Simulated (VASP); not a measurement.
## A VASP study of Ba2YRuO6 (r2SCAN): structure first, properties next

What structure does Ba2YRuO6 take at this level, and what are its properties? The steps: first try, full relaxation (r2SCAN), single point with fields (r2SCAN), band structure (r2SCAN), density of states (r2SCAN), electric field gradients (r2SCAN) and bands along the symmetry lines (r2SCAN), changed input. The start is a cell from a database of measured crystal structures.

Program: VASP 6.6.1. Level of theory: r2SCAN, no spin polarisation; plane waves and PAW (Ba_sv, Y_sv, Ru_pv, O). Results are calculated unless marked as measured.

Report form: the programs' logs are mostly left out.

## 1. The starting structure

Before any relaxation, the start is as follows. The structure is cubic, space group Fm-3m (No. 225). Conventional cell: a = 8.339 Å, b = 8.339 Å, c = 8.339 Å, α = 90.00°, β = 90.00°, γ = 90.00°. Ba has 12 O at 2.95 Å nearest. Nearest to Y lie 6 O at 2.22 Å. Ru has 6 O at 1.95 Å nearest. Nearest to O lie 1 Ru at 1.95 Å and 1 Y at 2.22 Å and 4 Ba at 2.95 Å. Farther neighbours and most contacts between anions are not listed.

Structure file:

```xyz
10
Lattice="0.0000 4.1695 4.1695 4.1695 0.0000 4.1695 4.1695 4.1695 0.0000" Properties=species:S:1:pos:R:3 pbc="T T T"
Ba    2.0848    2.0848    2.0848
Ba    6.2543    6.2543    6.2543
Y     0.0000    0.0000    0.0000
Ru    4.1695    4.1695    4.1695
O     2.2157    4.1695    4.1695
O     4.1695    2.2157    4.1695
O     6.1233    4.1695    4.1695
O     4.1695    6.1233    4.1695
O     4.1695    4.1695    2.2157
O     4.1695    4.1695    6.1233
```

## 2. First try

This run is made with a changed input; what comes of it follows.

INCAR reads:

```
SYSTEM = Ba2YRuO6
PREC = Accurate
ENCUT = 520
EDIFF = 1E-06
NELM = 57
ISMEAR = 0
SIGMA = 0.05
LREAL = .FALSE.
ALGO = Normal
METAGGA = R2SCAN
LASPH = .TRUE.
NBANDS = 50
LORBIT = 11
LWAVE = .FALSE.
LCHARG = .FALSE.
KPAR = 8
IBRION = 1
NSW = 30
ISIF = 3
EDIFFG = -0.01
POTIM = 5
```

POSCAR reads:

```
Ba2YRuO6
1.0
    0.0000000000      4.1695000000      4.1695000000
    4.1695000000      0.0000000000      4.1695000000
    4.1695000000      4.1695000000      0.0000000000
Ba Y Ru O
2 1 1 6
Direct
    0.2500000000      0.2500000000      0.2500000000
    0.7500000000      0.7500000000      0.7500000000
    0.0000000000      0.0000000000      0.0000000000
    0.5000000000      0.5000000000      0.5000000000
    0.7343000000      0.2657000000      0.2657000000
    0.2657000000      0.7343000000      0.2657000000
    0.2657000000      0.7343000000      0.7343000000
    0.7343000000      0.2657000000      0.7343000000
    0.2657000000      0.2657000000      0.7343000000
    0.7343000000      0.7343000000      0.2657000000
```

KPOINTS reads:

```
Automatic mesh
0
Gamma
6 6 6
0 0 0
```

PAW data sets: Ba_sv, Y_sv, Ru_pv and O (PBE family, release 64).

The run is started by

```sh
> mpirun -np 8 vasp_std
```

Run time: 4.6 min. Hardware: 8 MPI ranks of Intel Xeon Platinum 8259CL at 2.50GHz (Skylake/Cascade Lake), shared host.

The run was stopped at its time limit, by a STOPCAR file.

The fault in the input: ionic step far too long (POTIM = 5.0 and IBRION = 1). Lower POTIM, or use IBRION = 2.

## 3. Full relaxation (r2SCAN)

The start need not lie at this functional's minimum. ISIF = 3 frees volume, shape and positions, and EDIFFG sets the threshold on forces and stress at which the search stops.

Edit INCAR of step 2 so:

```diff
@@ -4,3 +4,3 @@
 EDIFF = 1E-06
-NELM = 57
+NELM = 100
 ISMEAR = 0
@@ -16,6 +16,5 @@
 KPAR = 8
-IBRION = 1
-NSW = 30
+IBRION = 2
+NSW = 60
 ISIF = 3
 EDIFFG = -0.01
-POTIM = 5
```

POSCAR is that of step 2.

KPOINTS is that of step 2.

The run is started by

```sh
> mpirun -np 8 vasp_std
```

Wall time 14 min (8 MPI ranks); peak memory 3.8 GiB; 1.5 h of CPU time.

This run has no spin polarisation, although Ru can carry a moment. Its electron count is odd, so without a moment it is a metal by construction. Harder data sets than Ba_sv exist (the GW ones), and pressures, volumes and forces can shift noticeably with them. The PAW data sets were made with PBE, which is usual practice but a small mismatch for other functionals. The run keeps the 48 symmetry operations of its start, so it cannot find a distortion of lower symmetry.

The steps of the relaxation:

```tsv
step	energy less that of the first step (eV)	largest force (eV/Å)	pressure (GPa)	volume (Å³)
1	0.0000	0.0060	0.81	144.97
2	0.0001	0.0496	-0.81	146.51
3	-0.0019	0.0219	0.00	145.73
4	-0.0019	0.0210	-0.01	145.71
5	-0.0014	0.0076	0.41	145.34
6	-0.0019	0.0208	0.03	145.70
7	-0.0019	0.0080	0.03	145.73
```

```tsv
conventional cell, symmetrised	before	after	change
a (Å)	8.339	8.353	+0.2 %
b (Å)	8.339	8.353	+0.2 %
c (Å)	8.339	8.353	+0.2 %
volume (Å³/atom)	14.50	14.57	+0.5 %
```

The relaxed structure:

```
Ba Y Ru O
1.0
     0.00000    4.17673    4.17673
     4.17673    0.00000    4.17673
     4.17673    4.17673    0.00000
Ba Y Ru O
2 1 1 6
Cartesian
  2.0884 2.0884 2.0884
  6.2651 6.2651 6.2651
  0.0000 0.0000 0.0000
  4.1767 4.1767 4.1767
  2.2203 4.1767 4.1767
  4.1767 2.2203 4.1767
  6.1332 4.1767 4.1767
  4.1767 6.1332 4.1767
  4.1767 4.1767 2.2203
  4.1767 4.1767 6.1332
```

This step gave:

- electrons: 81
- bands: 50
- irreducible k-points: 16
- symmetry operations: 48
- free energy (TOTEN): -160.9832 eV
- energy at zero smearing: -160.9785 eV
- Fermi energy: 4.030 eV
- pressure: 0.03437 GPa
- metallic: yes
- SCF cycles over all ionic steps: 57

It ends with a largest force of 0.008 eV/Å and a pressure of 0.03 GPa. The volume lies +0.5 % from that of the database's start.

## 4. Single point with fields (r2SCAN)

The relaxed cell gets a fresh self-consistent run, on a basis set for its own volume, to fix the density and to check the remaining stress.

Edit INCAR of step 3 so:

```diff
@@ -14,7 +14,5 @@
 LWAVE = .FALSE.
-LCHARG = .FALSE.
-KPAR = 8
-IBRION = 2
-NSW = 60
-ISIF = 3
-EDIFFG = -0.01
+LCHARG = .TRUE.
+ISIF = 2
+LELF = .TRUE.
+LVHAR = .TRUE.
```

POSCAR reads:

```
Ba2YRuO6
1.0
    0.0000000000      4.1767343012      4.1767343012
    4.1767343012      0.0000000000      4.1767343012
    4.1767343012      4.1767343012      0.0000000000
Ba Y Ru O
2 1 1 6
Direct
    0.2500000000      0.2500000000      0.2500000000
    0.7500000000      0.7500000000      0.7500000000
    0.0000000000      0.0000000000      0.0000000000
    0.5000000000      0.5000000000      0.5000000000
    0.7342083481      0.2657916519      0.2657916519
    0.2657916519      0.7342083481      0.2657916519
    0.2657916519      0.7342083481      0.7342083481
    0.7342083481      0.2657916519      0.7342083481
    0.2657916519      0.2657916519      0.7342083481
    0.7342083481      0.7342083481      0.2657916519
```

KPOINTS is that of step 3.

The run is started by

```sh
> mpirun -np 8 vasp_std
```

The job ended after 3.5 min (8 MPI ranks; peak memory 1.7 GiB; 22 min of CPU time).

Numbers from this step:

| Property | Result |
| --- | --- |
| SCF cycles | 15 |
| bands | 56 |
| free energy (TOTEN) | -160.9841 eV |
| energy at zero smearing | -160.9794 eV |
| pressure | 0.02956 GPa |

Valence electrons inside each PAW sphere by angular momentum. Sphere charges, by row:

```tsv
atom	s (e)	p (e)	d (e)	f (e)	tot (e)
Ba1	2.012	5.642	0.245	0	7.899
Ba2	2.012	5.642	0.245	0	7.899
Y3	2.181	6.571	1.103	0.193	10.05
Ru4	0.392	6.427	5.582	0	12.4
O5	1.568	3.462	0	0	5.031
O6	1.568	3.462	0	0	5.031
O7	1.568	3.462	0	0	5.031
O8	1.568	3.462	0	0	5.031
O9	1.568	3.462	0	0	5.031
O10	1.568	3.462	0	0	5.031
```

ELF in the ac plane of the conventional cell at fractional y = 0.000, with atoms of Y and Ru and O within 0.2 Å of it. It is the smooth field of the valence electrons, not physical close to the nuclei.

Ten even steps from '_' (0.01) to '@' (0.82), each cell a mean:
```
%%%%++::%%@@##@@**--==..--====%%%%%%@@++--##%%
%%##--::##@@@@%%==::==--==--::**@@@@@@==..++##
--::..__==####==....--==--::..::**##++..__..--
++==--....::..__..==%%%%%%**::__..::..__..==++
@@@@##--________--%%@@##%%@@++..______..++@@@@
**@@@@==________==@@@@**%%@@##::______::##@@%%
##@@%%--________--%%@@@@@@@@++..______..**@@%%
%%%%==..__....__..--++++++==..__..::..__::**%%
==--....==****--__..::----..__..++##++::..::==
--==::==%%@@@@##..--######++..==@@@@@@**::--==
..==--**@@##@@%%::++%%%%%%##--++@@%%%%%%--==--
__----**%%**%%%%--**%%##%%##--++@@**##%%==--..
--==--++@@@@@@%%::++%%%%%%##::++@@@@@@%%--====
----..--##%%%%++..::++**++--..--%%@@%%==..::--
**++::..::====::__..::--::..__..--==--....==**
%%@@**::________::++%%%%%%##--__________==%%@@
**@@%%==________==%%@@%%@@@@**..______..##@@##
%%@@%%==________==%%@@**##@@**..______::##@@@@
%%%%++..________::##@@%%@@%%==________..==##%%
--::..__..====::..--++****==....--==--..__::::
++==::..++%%%%**::..------::..==%%@@##--..--++
%%%%==::%%@@@@@@++--==--====--%%@@@@@@==::##%%
##%%++--%%%%**%%**----__..--==%%##**@@++--%%%%
```
Columns run along a (8.4 Å), rows up along c (8.4 Å), edges of the conventional cell, whose origin can differ from the input's. Atoms in or near the plane, at fractional coordinates: Y at (0.00, 0.00), Y at (0.50, 0.50), Ru at (0.50, 0.00), Ru at (0.00, 0.50), O at (0.27, 0.00), O at (0.77, 0.50), O at (0.73, 0.00), O at (0.23, 0.50), O at (0.00, 0.27), O at (0.50, 0.77), O at (0.50, 0.23), O at (0.00, 0.73).

Electrostatic potential energy in the ac plane of the conventional cell at fractional y = 0.000, with atoms of Y and Ru and O within 0.2 Å of it. With pseudopotentials it is smooth inside the atoms' cores, unlike the true potential.

Ten even steps from '0' (-55 eV) to '9' (4 eV), each cell a mean:
```
56788203840002761158765
66799868973125897799876
78899999997668999999987
89999999998579999999998
47999999994017999999995
03999999993017999999971
04999999997359999999971
58999999999889999999996
67999999988778999999987
13798789976667899779852
00483128876556785117620
00372117875556783005610
01586359876566897348730
35899999987777899999974
78999999998889999999998
26999999999789999999983
13999999995128999999960
15999999993117999999982
79999999996238999999998
88999999998789999999998
77899999985347999999877
56789536851003784379866
55787112730001650048765
```
Columns run along a (8.4 Å; values clipped at the 3rd and 97th percentile), rows up along c (8.4 Å), edges of the conventional cell, whose origin can differ from the input's. Atoms in or near the plane, at fractional coordinates: Y at (0.00, 0.00), Y at (0.50, 0.50), Ru at (0.50, 0.00), Ru at (0.00, 0.50), O at (0.27, 0.00), O at (0.77, 0.50), O at (0.73, 0.00), O at (0.23, 0.50), O at (0.00, 0.27), O at (0.50, 0.77), O at (0.50, 0.23), O at (0.00, 0.73).

Valence density in the ac plane of the conventional cell at fractional y = 0.000, with atoms of Y and Ru and O within 0.2 Å of it. It is the smooth field of the valence electrons, not physical close to the nuclei.

Ten even steps from '_' (0.0 e/Å³) to '@' (7.7 e/Å³), each cell a mean:
```
++--..__..++##--....**@@##--..::**##::____::==
::..______..::..____::==--..____..::..____..::
______________________....____________________
____________________..::::____________________
--..________________--##++..______________..::
%%==________________==@@##::______________::##
##--________________..----..______________..**
::..________________________________________::
..__________________________________________..
--::____..::..______..::::..____..::..____..--
%%++....--##++..__..--++==::____--##++::..--##
@@**....++@@**..__..==**++::____--@@##::..==@@
**==..__::==--..__..::==--..____..==--..__::**
::..________________......__________________..
..__________________________________________..
==::________________......________________..--
@@==________________--**++..______________::##
**--________________==@@##::______________..++
....________________::++--..________________..
______________________....____________________
..__________________......__________________..
==::____..--==::__..==**++::__..--==..____..--
++==..__..**@@==..::**@@%%--..::##%%--____::++
```
Columns run along a (8.4 Å), rows up along c (8.4 Å), edges of the conventional cell, whose origin can differ from the input's. Atoms in or near the plane, at fractional coordinates: Y at (0.00, 0.00), Y at (0.50, 0.50), Ru at (0.50, 0.00), Ru at (0.00, 0.50), O at (0.27, 0.00), O at (0.77, 0.50), O at (0.73, 0.00), O at (0.23, 0.50), O at (0.00, 0.27), O at (0.50, 0.77), O at (0.50, 0.23), O at (0.00, 0.73).

In this run the pressure is 0.03 GPa, small enough to go on.

## 5. Band structure (r2SCAN)

Levels along the symmetry lines show where the bands peak and cross; KPOINTS_OPT computes them in the converged potential.

Edit INCAR of step 4 so:

```diff
@@ -11,8 +11,6 @@
 LASPH = .TRUE.
-NBANDS = 50
+NBANDS = 64
 LORBIT = 11
 LWAVE = .FALSE.
-LCHARG = .TRUE.
-ISIF = 2
-LELF = .TRUE.
-LVHAR = .TRUE.
+LCHARG = .FALSE.
+KPAR = 8
```

POSCAR is that of step 4.

KPOINTS is that of step 4.

KPOINTS_OPT reads:

```
Line mode
12
Line-mode
Reciprocal
  0.00000000   0.00000000   0.00000000 GAMMA
  0.50000000   0.00000000   0.50000000 X

  0.50000000   0.00000000   0.50000000 X
  0.50000000   0.25000000   0.75000000 W

  0.50000000   0.25000000   0.75000000 W
  0.37500000   0.37500000   0.75000000 K

  0.37500000   0.37500000   0.75000000 K
  0.00000000   0.00000000   0.00000000 GAMMA

  0.00000000   0.00000000   0.00000000 GAMMA
  0.50000000   0.50000000   0.50000000 L

  0.50000000   0.50000000   0.50000000 L
  0.62500000   0.25000000   0.62500000 U

  0.62500000   0.25000000   0.62500000 U
  0.50000000   0.25000000   0.75000000 W

  0.50000000   0.25000000   0.75000000 W
  0.50000000   0.50000000   0.50000000 L

  0.50000000   0.50000000   0.50000000 L
  0.37500000   0.37500000   0.75000000 K

  0.62500000   0.25000000   0.62500000 U
  0.50000000   0.00000000   0.50000000 X
```

The run is started by

```sh
> mpirun -np 8 vasp_std
```

It took 14 min on 8 MPI ranks; peak memory 4.4 GiB; 90 min of CPU time.

Spin-orbit coupling is off here; with elements this heavy it splits and shifts levels by tenths of an eV or more.

This step gave:

| Item | Value |
| --- | --- |
| bands | 64 |
| pressure | 0.02667 GPa |

Electronic bands along the path, in eV, zero at the Fermi level; # counts the bands kept:

```tsv
point	#16	#17	#18	#19	#20	#21	#22	#23
Γ	-1.55	-1.55	-1.55	-0.43	-0.43	-0.43	3.23	3.23
0.45 of the way	-1.94	-1.94	-1.58	-0.60	0.02	0.02	3.27	3.88
X	-2.15	-2.15	-1.62	-0.78	0.34	0.34	3.29	3.35
0.55 of the way	-2.40	-2.30	-1.72	-0.51	0.19	0.33	3.35	3.66
W	-2.49	-1.98	-1.98	-0.12	-0.12	0.33	3.36	3.91
0.55 of the way	-2.42	-2.23	-1.81	-0.32	0.09	0.31	3.43	3.85
K	-2.41	-2.40	-1.76	-0.39	0.19	0.26	3.50	3.79
0.45 of the way	-2.00	-1.93	-1.82	-0.20	-0.05	-0.01	3.57	4.19
Γ	-1.55	-1.55	-1.55	-0.43	-0.43	-0.43	3.23	3.23
0.45 of the way	-1.80	-1.80	-1.68	-0.29	-0.18	-0.18	3.69	3.69
L	-2.12	-2.12	-1.94	-0.11	0.06	0.06	4.28	4.28
0.55 of the way	-2.21	-2.19	-1.89	-0.16	0.06	0.16	3.85	4.11
U	-2.41	-2.40	-1.76	-0.39	0.19	0.26	3.50	3.79
0.45 of the way	-2.42	-2.23	-1.81	-0.32	0.09	0.31	3.43	3.85
W	-2.49	-1.98	-1.98	-0.12	-0.12	0.33	3.36	3.91
0.55 of the way	-2.28	-2.03	-1.97	-0.10	-0.02	0.17	3.87	4.13
L	-2.12	-2.12	-1.94	-0.11	0.06	0.06	4.28	4.28
0.45 of the way	-2.18	-2.14	-1.92	-0.12	0.04	0.13	3.96	4.16
K	-2.41	-2.40	-1.76	-0.39	0.19	0.26	3.50	3.79
jump to U	-2.41	-2.40	-1.76	-0.39	0.19	0.26	3.50	3.79
0.45 of the way	-2.31	-2.25	-1.67	-0.64	0.29	0.32	3.41	3.46
X	-2.15	-2.15	-1.62	-0.78	0.34	0.34	3.29	3.35
```

Of the projections kept (Ba, Y, Ru, O), the largest for each band there; the rest of the weight can lie on other orbitals:

```tsv
point	#16	#17	#18	#19	#20	#21	#22	#23
Γ	O 1.00	O 1.00	O 1.00	Ru 0.64	Ru 0.64	Ru 0.64	Ru 0.55	Ru 0.55
X	O 0.86	O 0.86	O 0.98	Ru 0.77	Ru 0.64	Ru 0.64	Ru 0.59	Ru 0.60
W	O 0.80	O 0.93	O 0.93	Ru 0.68	Ru 0.68	Ru 0.65	Ru 0.60	Ru 0.56
K	O 0.84	O 0.87	O 0.97	Ru 0.71	Ru 0.66	Ru 0.64	Ru 0.59	Ru 0.56
Γ	O 1.00	O 1.00	O 1.00	Ru 0.64	Ru 0.64	Ru 0.64	Ru 0.55	Ru 0.55
L	O 0.91	O 0.91	O 0.99	Ru 0.71	Ru 0.65	Ru 0.65	Ru 0.55	Ru 0.55
```

There is no gap at this level.

## 6. Density of states (r2SCAN)

A density of states needs more k-points than a total energy; ISMEAR = -5 takes tetrahedra, and LORBIT projects the states on the PAW spheres. The mesh is finer than in the run before.

Edit INCAR of step 5 so:

```diff
@@ -5,3 +5,3 @@
 NELM = 100
-ISMEAR = 0
+ISMEAR = -5
 SIGMA = 0.05
@@ -16 +16,2 @@
 KPAR = 8
+NEDOS = 2001
```

POSCAR is that of step 5.

KPOINTS reads:

```
Automatic mesh
0
Gamma
8 8 8
0 0 0
```

The run is started by

```sh
> mpirun -np 8 vasp_std
```

The job ended after 6.2 min (8 MPI ranks; peak memory 4.3 GiB; 39 min of CPU time).

[end of part 1 of 2]

[Lines on the potential files, build, host, timing and source positions are cut from VASP's logs without a mark.]

[Logs are printed without paths, hosts, clocks, repeated set-up lines and the standing remarks that a program may print on its own settings, such as how far it seeks lower states.]

[Hosts, paths, dates, database ids (printed as entryN), source tags and the programs' standing remarks are cut or masked in the printed files.]

[A measured line is paired with the nearest computed mode of its activity, which favours agreement.]

[In band tables of VASP the shares of atoms and orbitals are scaled to a sum of 1 inside the atoms' spheres.]
